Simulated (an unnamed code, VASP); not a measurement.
# As4Se3 (Pnma) in two plane-wave programs, part 3 of 3

One calculation is typed for both programs; each brings its own data sets. How far apart do they land? Of the first pair: The structure shown is the start of the unnamed-code relaxation below; VASP solves that cell, so the two are compared at the walk's first step.

VASP 6.6.1 and the unnamed code.

So far. Step 3 (VASP: single point, PBE, start cell, pair 1): The run ends at a pressure of 1.71 GPa, with forces up to 0.39 eV/Å.

## 6. VASP: single point, PBE, relaxed cell, pair 2

Level of this step: PBE; plane waves and PAW (As, Se) (VASP).

The same cell, functional, mesh and smearing now go to VASP, with its own data sets.

Contents of INCAR:

```
SYSTEM = As4Se3
PREC = Accurate
ENCUT = 500
EDIFF = 1E-06
NELM = 120
ISMEAR = -1
SIGMA = 0.01
LREAL = .FALSE.
ALGO = Normal
GGA = PE
NBANDS = 96
LORBIT = 11
LWAVE = .FALSE.
LCHARG = .FALSE.
ISIF = 2
LASPH = .TRUE.
GGA_COMPAT = .FALSE.
EFERMI = MIDGAP
KPAR = 4
```

Contents of POSCAR:

```
As4Se3
1.0
    9.9845547239      0.0000000000      0.0000000000
    0.0000000000      8.8680039545      0.0000000000
    0.0000000000      0.0000000000     11.1584228121
As Se
16 12
Direct
    0.0125572386      0.2500000000      0.0920475430
    0.5125572386      0.2500000000      0.4079524570
    0.9874427614      0.7500000000      0.9079524570
    0.4874427614      0.7500000000      0.5920475430
    0.1764615421      0.2500000000      0.5565993231
    0.6764615421      0.2500000000      0.9434006769
    0.8235384579      0.7500000000      0.4434006769
    0.3235384579      0.7500000000      0.0565993231
    0.3491618481      0.1080303429      0.2802923291
    0.8491618481      0.3919696571      0.2197076709
    0.6508381519      0.6080303429      0.7197076709
    0.1508381519      0.8919696571      0.7802923291
    0.6508381519      0.8919696571      0.7197076709
    0.1508381519      0.6080303429      0.7802923291
    0.3491618481      0.3919696571      0.2802923291
    0.8491618481      0.1080303429      0.2197076709
    0.1731638978      0.0457013064      0.4149491610
    0.6731638978      0.4542986936      0.0850508390
    0.8268361022      0.5457013064      0.5850508390
    0.3268361022      0.9542986936      0.9149491610
    0.8268361022      0.9542986936      0.5850508390
    0.3268361022      0.5457013064      0.9149491610
    0.1731638978      0.4542986936      0.4149491610
    0.6731638978      0.0457013064      0.0850508390
    0.4121590980      0.2500000000      0.6005514118
    0.9121590980      0.2500000000      0.8994485882
    0.5878409020      0.7500000000      0.3994485882
    0.0878409020      0.7500000000      0.1005514118
```

Contents of KPOINTS:

```
Automatic mesh
0
Gamma
3 4 3
0 0 0
```

PAW data sets: As and Se (PBE family, release 64).

Started as:

```bash
$ mpirun -np 4 vasp_std
```

Log:

```text
[banner, memory and clock lines left out]
running    4 mpi-ranks, on    1 nodes
[...]
[... a notice as in an earlier step ...]

 LDA part: xc-table for (Slater+PW92), standard interpolation
 POSCAR, INCAR and KPOINTS ok, starting setup
[...]
entering main loop
       N       E                     dE             d eps       ncg     rms          rms(c)
DAV:   1     0.855321683897E+03    0.85532E+03   -0.55586E+04  2304   0.123E+03
DAV:   2    -0.217789720812E+02   -0.87710E+03   -0.84913E+03  2872   0.204E+02
DAV:   3    -0.117246203821E+03   -0.95467E+02   -0.94524E+02  2624   0.729E+01
DAV:   4    -0.120544427466E+03   -0.32982E+01   -0.32781E+01  3240   0.133E+01
[...]
DAV:  13    -0.119172582037E+03   -0.51364E-04   -0.54468E-05  2744   0.223E-02    0.161E-02
DAV:  14    -0.119172597774E+03   -0.15738E-04   -0.17848E-05  2720   0.126E-02    0.715E-03
DAV:  15    -0.119172597342E+03    0.43208E-06   -0.37588E-06  2560   0.538E-03
   1 F= -.11917260E+03 E0= -.11917260E+03  d E =0.000000E+00
```

Hardware: 4 MPI ranks of Intel Xeon Platinum 8259CL at 2.50GHz (Skylake/Cascade Lake), shared host.

OUTCAR, selected parts (step 6):

```text
  Total        1.1754195      0.9333038      1.3989208     -0.0000000      0.0000000      0.0000000
  in kB        1.9061018      1.5134784      2.2685394     -0.0000000      0.0000000      0.0000000
  external PRESSURE =       1.8960399 kB  Pullay stress =       0.0000000 kB

 POSITION                                       TOTAL-FORCE (eV/Angst)
 -----------------------------------------------------------------------------------
      0.12538      2.21700      1.02711         0.066890     -0.000000      0.003873
      5.11766      2.21700      4.55211         0.066890     -0.000000     -0.003873
      9.85918      6.65100     10.13132        -0.066890     -0.000000     -0.003873
      4.86690      6.65100      6.60632        -0.066890      0.000000      0.003873
      1.76189      2.21700      6.21077        -0.041815     -0.000000      0.051349
      6.75417      2.21700     10.52686        -0.041815      0.000000     -0.051349
      8.22266      6.65100      4.94765         0.041815     -0.000000     -0.051349
      3.23039      6.65100      0.63156         0.041815     -0.000000      0.051349
      3.48623      0.95801      3.12762         0.006322     -0.037095     -0.047766
      8.47850      3.47599      2.45159         0.006322      0.037095      0.047766
      6.49833      5.39202      8.03080        -0.006322     -0.037095      0.047766
      1.50605      7.90999      8.70683        -0.006322      0.037095     -0.047766
      6.49833      7.90999      8.03080        -0.006322      0.037095      0.047766
      1.50605      5.39202      8.70683        -0.006322     -0.037095     -0.047766
[...]
-----------------------------------------------------------------------------------
    total drift:                                0.000000     -0.000000     -0.000000

  FREE ENERGIE OF THE ION-ELECTRON SYSTEM (eV)
  ---------------------------------------------------
  free  energy   TOTEN  =      -119.1725973421 eV

  energy  without entropy=     -119.1725973421  energy(sigma->0) =     -119.17259734

[... 1 part as in an earlier step ...]

[... 2 further parts left out ...]
[key lines of the parts left out:]
E-fermi :   1.2914
```

The run ends at a pressure of 0.19 GPa, with forces up to 0.067 eV/Å.

## 7. Comparison

What differs besides the data sets and the points named for the pairs above, as far as they apply: the data sets hold 432 valence electrons in the unnamed code (on its default PAW (the set named soft_2) files) and 152 in VASP; the cutoff is 420 eV in the unnamed code and 500 eV in VASP; the unnamed code's pressure holds a Pulay correction, VASP's none. Total energies have different zeros and are not compared.

Compared:

```csv
quantity,unnamed code,VASP,difference
pressure (GPa),0.02,0.19,-0.17
gap on the k mesh (eV),1.760,1.763,-0.003
```

Forces on 7 of the 28 atoms, those with the largest forces and the largest differences (eV/Å; atoms numbered as in POSCAR):

```csv
atom,"unnamed code x, y, z","VASP x, y, z"
As1,"0.002, 0.000, 0.003","0.067, 0.000, 0.004"
As2,"0.002, 0.000, -0.003","0.067, 0.000, -0.004"
As3,"-0.002, 0.000, -0.003","-0.067, 0.000, -0.004"
As4,"-0.002, 0.000, 0.003","-0.067, 0.000, 0.004"
As5,"-0.002, 0.000, 0.006","-0.042, 0.000, 0.051"
As6,"-0.002, 0.000, -0.006","-0.042, 0.000, -0.051"
As7,"0.002, 0.000, -0.006","0.042, 0.000, -0.051"
```

The forces differ by 32 meV/Å r.m.s., where the r.m.s. force is 0.003 eV/Å in the unnamed code and 0.032 eV/Å in VASP: the atoms lie near their places of rest in the unnamed code, so a percentage would say little (all taken over all components). A gap on the mesh is an upper bound, since the band edges may lie between its points.

## 8. What came out

- r.m.s. force difference (single point, PBE, start cell, pair 1): 18 % of the r.m.s. force
- r.m.s. force difference (single point, PBE, relaxed cell, pair 2): 32 meV/Å

The r.m.s. force difference is 18 % of the r.m.s. force (single point, PBE, start cell, pair 1), beyond the 3 % picked in this series as the mark of a large difference. The data sets hold unlike numbers of valence electrons (432 in the unnamed code and 152 in VASP), so part of the differences may come from the potentials. What causes the difference of the single point, PBE, start cell, pair 1 pair stays open here. What causes the difference of the single point, PBE, relaxed cell, pair 2 pair stays open here. Such differences can come from data sets, numerical settings and the points named under the comparisons, not from the functional's error against experiment.

[Lines on the potential files, build, host, timing and source positions are cut from VASP's logs without a mark.]

[Logs are printed without paths, hosts, clocks, repeated set-up lines and the standing remarks that a program may print on its own settings, such as how far it seeks lower states.]

[Hosts, paths, dates, database ids (printed as entryN), source tags and the programs' standing remarks are cut or masked in the printed files.]

[VASP runs that did not converge can be left out without a line of their own.]
